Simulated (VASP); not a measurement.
The system is Bi2S2O.

```
Bi S O
1.0
     3.95410    0.00000    0.00000
     0.00000    3.95410    0.00000
     0.00000    0.00000   14.05058
Bi S O
4 4 2
Direct
  0.00000 0.50000 0.41091
  0.50000 0.00000 0.58909
  0.50000 0.00000 0.13350
  0.00000 0.50000 0.86650
  0.50000 0.00000 0.31251
  0.00000 0.50000 0.68749
  0.00000 0.50000 0.10569
  0.50000 0.00000 0.89431
  0.50000 0.50000 0.50000
  0.00000 0.00000 0.50000
```

The cell comes from a database or a generator and needn't be the stable form of this composition.

```yaml
Program: VASP 6.6.1
Task: relaxation of cell and atoms
Functional: PBEsol
Potentials_or_basis: VASP PAW PBE potentials, release 64 (Bi_d, S, O)
Cutoff: 600 eV
k_mesh: 6 × 6 × 2
Occupations: gaussian, width 0.02 eV
Spin: no spin polarisation
```

At the start: pressure -1.3 GPa; volume 21.97 Å³/atom.

**Question.** How do energy, volume and symmetry change on relaxing?

**Answer.** Over 28 steps the energy falls by 2.9 meV/atom and the volume is 21.43 Å³/atom (-2.4 %); space group P4/nmm (No. 129, to 0.05 Å).

Step by step:
| step | energy change (eV) | largest force (eV/Å) | pressure (GPa) | volume (Å³) |
| --- | --- | --- | --- | --- |
| 1 | 0.0000 | 0.1729 | -1.33 | 219.68 |
| 2 | -0.0150 | 0.3227 | 0.85 | 213.95 |
| 3 | -0.0186 | 0.2785 | 0.17 | 215.66 |
| 4 | -0.0252 | 0.0488 | 0.01 | 215.20 |
| 5 | -0.0257 | 0.0407 | -0.04 | 215.05 |
| 6 | -0.0276 | 0.0727 | -0.01 | 214.75 |
| 7 | -0.0276 | 0.0853 | -0.01 | 214.71 |
| 8 | -0.0284 | 0.0401 | -0.01 | 214.57 |
| 9 | -0.0285 | 0.0223 | -0.01 | 214.49 |
| 10 | -0.0286 | 0.0196 | -0.02 | 214.43 |
| 11 | -0.0288 | 0.0126 | 0.05 | 214.26 |
| 12 | -0.0286 | 0.0138 | 0.16 | 213.91 |
| 13 | -0.0288 | 0.0101 | 0.11 | 214.17 |
| 14 | -0.0288 | 0.0090 | 0.08 | 214.20 |
| 15 | -0.0289 | 0.0084 | 0.05 | 214.24 |
| 16 | -0.0289 | 0.0175 | 0.00 | 214.33 |
| 17 | -0.0289 | 0.0113 | 0.00 | 214.31 |
| 18 | -0.0289 | 0.0176 | 0.00 | 214.32 |
| 19 | -0.0289 | 0.0110 | -0.01 | 214.31 |
| 20 | -0.0289 | 0.0163 | 0.01 | 214.32 |
| 21 | -0.0289 | 0.0064 | 0.01 | 214.33 |
| 22 | -0.0289 | 0.0050 | 0.00 | 214.34 |
| 23 | -0.0289 | 0.0102 | 0.01 | 214.37 |
| 24 | -0.0289 | 0.0101 | 0.00 | 214.35 |
| 25 | -0.0289 | 0.0064 | 0.00 | 214.36 |
| 26 | -0.0289 | 0.0116 | -0.01 | 214.35 |
| 27 | -0.0289 | 0.0052 | 0.01 | 214.34 |
| 28 | -0.0289 | 0.0050 | 0.01 | 214.34 |

Final structure:
```
Bi S O
1.0
     3.93421    0.00000    0.00000
     0.00000    3.93421    0.00000
     0.00000    0.00000   13.84826
Bi S O
4 4 2
Direct
  0.00000 0.50000 0.40885
  0.50000 0.00000 0.59115
  0.50000 0.00000 0.13183
  0.00000 0.50000 0.86817
  0.50000 0.00000 0.31322
  0.00000 0.50000 0.68678
  0.00000 0.50000 0.10462
  0.50000 0.00000 0.89538
  0.50000 0.50000 0.50000
  0.00000 0.00000 0.50000
```

Caveat: the PAW data sets were made with another functional, which shifts forces and pressure a little; this functional lacks dispersion, which binds the layers, so the pressure and a relaxed spacing across them are unreliable.

Cost: the PBEsol cell relaxation behind this (10 atoms in its input) took 12 min of wall time on 4 MPI ranks of Intel Xeon 6975P-C (Granite Rapids). Command: `mpirun -np 4 vasp_std > vasp.out`. The host was shared with other jobs, which can slow a run.
